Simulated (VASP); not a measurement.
# Sn2Ir (Fm-3m) in VASP: single point with r2SCAN

Aim: the single point of Sn2Ir with r2SCAN.

All numbers are computed with VASP 6.6.1; they aren't measurements. Logs are shortened: lines on timing, memory, paths and dates and some standing lists are left out, and cuts for length are marked.

### Step 1. The cell of the first run

Symmetry: Fm-3m, No. 225, cubic system. The conventional cell has a = 6.338 Å, b = 6.338 Å, c = 6.338 Å, α = 90.00°, β = 90.00°, γ = 90.00°. Sn (site symmetry -43m) has 4 Ir at 2.74 Å and 6 Sn at 3.17 Å within 3.6 Å. Ir (site symmetry m-3m) has 8 Sn at 2.74 Å within 3.6 Å.

### Step 2. Single point, r2SCAN

POSCAR

```
Sn2Ir
1.0
    0.0000000000      3.1690000000      3.1690000000
    3.1690000000      0.0000000000      3.1690000000
    3.1690000000      3.1690000000      0.0000000000
Sn Ir
2 1
Direct
    0.2500000000      0.2500000000      0.2500000000
    0.7500000000      0.7500000000      0.7500000000
    0.0000000000      0.0000000000      0.0000000000
```

INCAR.step1

```
SYSTEM = Sn2Ir
ALGO = Normal
EDIFF = 1E-4
ENCUT = 520
GGA = PE
ISMEAR = 1
LASPH = .True.
LCHARG = .False.
LREAL = .False.
LWAVE = .True.
NBANDS = 26
NELM = 100
PREC = Accurate
SIGMA = 0.15
```

INCAR.step2

```
SYSTEM = Sn2Ir
ALGO = Normal
EDIFF = 1E-7
ENCUT = 520
ISIF = 2
ISMEAR = 1
ISTART = 1
LASPH = .True.
LCHARG = .True.
LELF = .True.
LMIXTAU = .True.
LREAL = .False.
LVHAR = .True.
LWAVE = .False.
METAGGA = R2SCAN
NBANDS = 26
NELM = 100
PREC = Accurate
SIGMA = 0.15
```

KPOINTS

```
k-points
0
Gamma
  6 6 6
  0 0 0
```

Potentials or basis: VASP PAW PBE potentials, release 64 (Sn_d, Ir).

Started as:

```
$ cat potpaw_PBE.64/Sn_d/POTCAR potpaw_PBE.64/Ir/POTCAR > POTCAR
$ cp INCAR.step1 INCAR
$ mpirun -np 1 vasp_std > vasp.out
$ cp INCAR.step2 INCAR
$ mpirun -np 1 vasp_std > vasp.out
```

OUTCAR:

```text
SYSTEM = Sn2Ir
   EDIFF = 1E-7
   ENCUT = 520
   ISIF = 2
   ISMEAR = 1
   ISTART = 1
   LASPH = .True.
   LREAL = .False.
   METAGGA = R2SCAN
   NELM = 100
   PREC = Accurate

 ion  position               nearest neighbor table
   1  0.250  0.250  0.250-   3 2.74   3 2.74   3 2.74   3 2.74   2 3.17   2 3.17   2 3.17   2 3.17
                             2 3.17   2 3.17
   2  0.750  0.750  0.750-   3 2.74   3 2.74   3 2.74   3 2.74   1 3.17   1 3.17   1 3.17   1 3.17
                             1 3.17   1 3.17
   3  0.000  0.000  0.000-   2 2.74   2 2.74   2 2.74   1 2.74   2 2.74   1 2.74   1 2.74   1 2.74

  LATTYP: Found a face centered cubic cell.
 ALAT       =     6.3380000000

  Lattice vectors:

 A1 = (   0.0000000000,   3.1690000000,   3.1690000000)
 A2 = (   3.1690000000,   0.0000000000,   3.1690000000)
 A3 = (   3.1690000000,   3.1690000000,   0.0000000000)

Analysis of symmetry for initial positions (statically):
=====================================================================
 Subroutine PRICEL returns:
 Original cell was already a primitive cell.

 Routine SETGRP: Setting up the symmetry group for a
 face centered cubic supercell.

 Subroutine GETGRP returns: Found 48 space group operations
 (whereof 48 operations were pure point group operations)
 out of a pool of 48 trial point group operations.

The static configuration has the point symmetry O_h .

Analysis of symmetry for dynamics (positions and initial velocities):
=====================================================================
 Subroutine PRICEL returns:
 Original cell was already a primitive cell.

 Routine SETGRP: Setting up the symmetry group for a
 face centered cubic supercell.

 Subroutine GETGRP returns: Found 48 space group operations
 (whereof 48 operations were pure point group operations)
 out of a pool of 48 trial point group operations.

The dynamic configuration has the point symmetry O_h .

 Subroutine INISYM returns: Found 48 space group operations
 (whereof 48 operations are pure point group operations),
 and found     1 'primitive' translations

----------------------------------------------------------------------------------------

                                     Primitive cell

  volume of cell :      63.6498

  direct lattice vectors                    reciprocal lattice vectors
[... 77 lines left out ...]
   LASPH  =      T    aspherical Exc in radial PAW
   ENCUT  =  520.0 eV  38.22 Ry    6.18 a.u.   8.33  8.33  8.33*2*pi/ulx,y,z
   NELM   =    100;   NELMIN=  2; NELMDL=  0     # of ELM steps
   EDIFF  = 0.1E-06   stopping-criterion for ELM
   LREAL  =      F    real-space projection
   EDIFFG = 0.1E-05   stopping-criterion for IOM
   NSW    =      0    number of steps for IOM
   IBRION =     -1    ionic relax: 0-MD 1-quasi-New 2-CG
   NFREE  =      0    steps in history (QN), initial steepest desc. (CG)
   ISIF   =      2    stress and relaxation
   ISYM   =      2    0-nonsym 1-usesym 2-fastsym
   POTIM  = 0.5000    time-step for ionic-motion
   TEBEG  =    0.0;   TEEND  =   0.0 temperature during run
   PSTRESS=    0.0 pullay stress
   NELECT =      37.0000    total number of electrons
   NUPDOWN=      -1.0000    fix difference up-down
   EMIN   =  10.00;   EMAX   =-10.00  energy-range for DOS
   EFERMI =   0.00;   METHOD = LEGACY
   ISMEAR =     1;   SIGMA  =   0.15  broadening in eV -4-tet -1-fermi 0-gaus
   EFERMI_NEDOS =   21; number of points for ismear=-14 and -15
   IALGO  =     38    algorithm
   IMIX   =      4    mixing-type and parameters
     AMIX     =   0.40;   BMIX     =  1.00
     AMIX_MAG =   1.60;   BMIX_MAG =  1.00
  volume/ion in A,a.u.               =      21.22       143.18
  Fermi-wavevector in a.u.,A,eV,Ry     =   1.366291  2.581915 25.398686  1.866751
  Thomas-Fermi vector in A             =   2.492444
   LORBIT       =      0    0 simple, 1 ext, 2 COOP (PROOUT), +10 PAW based schemes
   METAGGA = R2SCAN    functional components
   LHFCALC =     F    Hartree Fock is set to
   AEXX    =    0.0000 exact exchange contribution
   IVDW    =     0    specifies the selected vdW correction
   LEPSILON=     F    determine dielectric tensor
   LRPA    =     F    only Hartree local field effects (RPA)
 non-spin polarized calculation
 Methfessel and Paxton  Order N= 1 SIGMA  =   0.15
  energy-cutoff  :      520.00
  volume of cell :       63.65
 maximum number of plane-waves:      1736
 NGX is ok and might be reduce to    36
   NGX = 17   NGY = 17   NGZ = 17

 number of electron      37.0000003 magnetization

 Free energy of the ion-electron system (eV)
  ---------------------------------------------------
  ext. energy  EPLUGINS =         0.00000000
  ---------------------------------------------------
  free energy    TOTEN  =      -102.78998743 eV

  energy without entropy =     -102.78754770  energy(sigma->0) =     -102.78917419

 E-fermi :   8.9684     XC(G=0): -12.3634

 val. band max:        8.9063465139   @ k =   0.3333   0.1667   0.0000
 cond. band min:       9.0531170104   @ k =   0.3333   0.1667   0.0000
 fundamental gap:      0.1467704965
 Fermi energy:         8.9684204705

 k-point     1 :       0.0000    0.0000    0.0000
  band No.  band energies     occupation
      1     -13.3202      2.00000
      2     -13.3202      2.00000
      3     -13.1972      2.00000
      4     -13.1972      2.00000
      5     -13.1972      2.00000
      6     -13.0237      2.00000
[... 453 lines left out ...]
     25      19.0249      0.00000
     26      20.0211      0.00000

------------------------ aborting loop because EDIFF is reached ----------------------------------------

  FORCE on cell =-STRESS in cart. coord.  units (eV):
  Direction    XX          YY          ZZ          XY          YZ          ZX
  --------------------------------------------------------------------------------------
  -------------------------------------------------------------------------------------
  Total        0.8141672      0.8141672      0.8141672     -0.0000000     -0.0000000      0.0000000
  in kB       20.4940351     20.4940351     20.4940351     -0.0000000     -0.0000000      0.0000000
  external PRESSURE =      20.4940351 kB  Pullay stress =       0.0000000 kB

 VOLUME and BASIS-vectors are now :
 -----------------------------------------------------------------------------
  energy-cutoff  :      520.00
  volume of cell :       63.65
      direct lattice vectors                 reciprocal lattice vectors
     0.000000000  3.169000000  3.169000000    -0.157778479  0.157778479  0.157778479
     3.169000000  0.000000000  3.169000000     0.157778479 -0.157778479  0.157778479
     3.169000000  3.169000000  0.000000000     0.157778479  0.157778479 -0.157778479

 POSITION                                       TOTAL-FORCE (eV/Angst)
 -----------------------------------------------------------------------------------
      1.58450      1.58450      1.58450        -0.000000     -0.000000      0.000000
      4.75350      4.75350      4.75350         0.000000      0.000000     -0.000000
      0.00000      0.00000      0.00000        -0.000000     -0.000000      0.000000
 -----------------------------------------------------------------------------------
    total drift:                                0.000000      0.000000      0.000000

  FREE ENERGIE OF THE ION-ELECTRON SYSTEM (eV)
  ---------------------------------------------------
  free  energy   TOTEN  =      -102.7899874283 eV

  energy  without entropy=     -102.7875477024  energy(sigma->0) =     -102.78917419
```

OSZICAR.step1:

```text
N       E                     dE             d eps       ncg     rms          rms(c)
DAV:   1     0.345699292417E+03    0.34570E+03   -0.18324E+04   858   0.215E+03
DAV:   2     0.205945207472E+02   -0.32510E+03   -0.31389E+03   832   0.513E+02
DAV:   3    -0.164003894224E+02   -0.36995E+02   -0.36306E+02   960   0.163E+02
DAV:   4    -0.176286364319E+02   -0.12282E+01   -0.12254E+01   950   0.320E+01
DAV:   5    -0.176623927874E+02   -0.33756E-01   -0.33753E-01  1126   0.514E+00    0.894E+00
DAV:   6    -0.174348483741E+02    0.22754E+00   -0.27728E-01   962   0.590E+00    0.398E+00
DAV:   7    -0.173492926304E+02    0.85556E-01   -0.11095E-01  1080   0.372E+00    0.185E+00
DAV:   8    -0.173343643458E+02    0.14928E-01   -0.68823E-02   944   0.237E+00    0.405E-01
DAV:   9    -0.173347089911E+02   -0.34465E-03   -0.60841E-03   912   0.954E-01    0.859E-02
DAV:  10    -0.173349715706E+02   -0.26258E-03   -0.55038E-04   890   0.288E-01    0.704E-02
DAV:  11    -0.173350442282E+02   -0.72658E-04   -0.98845E-05   730   0.769E-02
   1 F= -.17335044E+02 E0= -.17332684E+02  d E =-.707970E-02
```

It took 5.1 min on 1 thread of Intel Xeon 8259CL, shared host; peak memory 0.22 GiB.

Results:

```yaml
Free_energy: -102.7900 eV
Pressure: 2.0 GPa
```

Caveat: the PAW data sets were made with another functional, which shifts forces and pressure a little; spin-orbit coupling is left out, which moves the levels of the heavy elements.
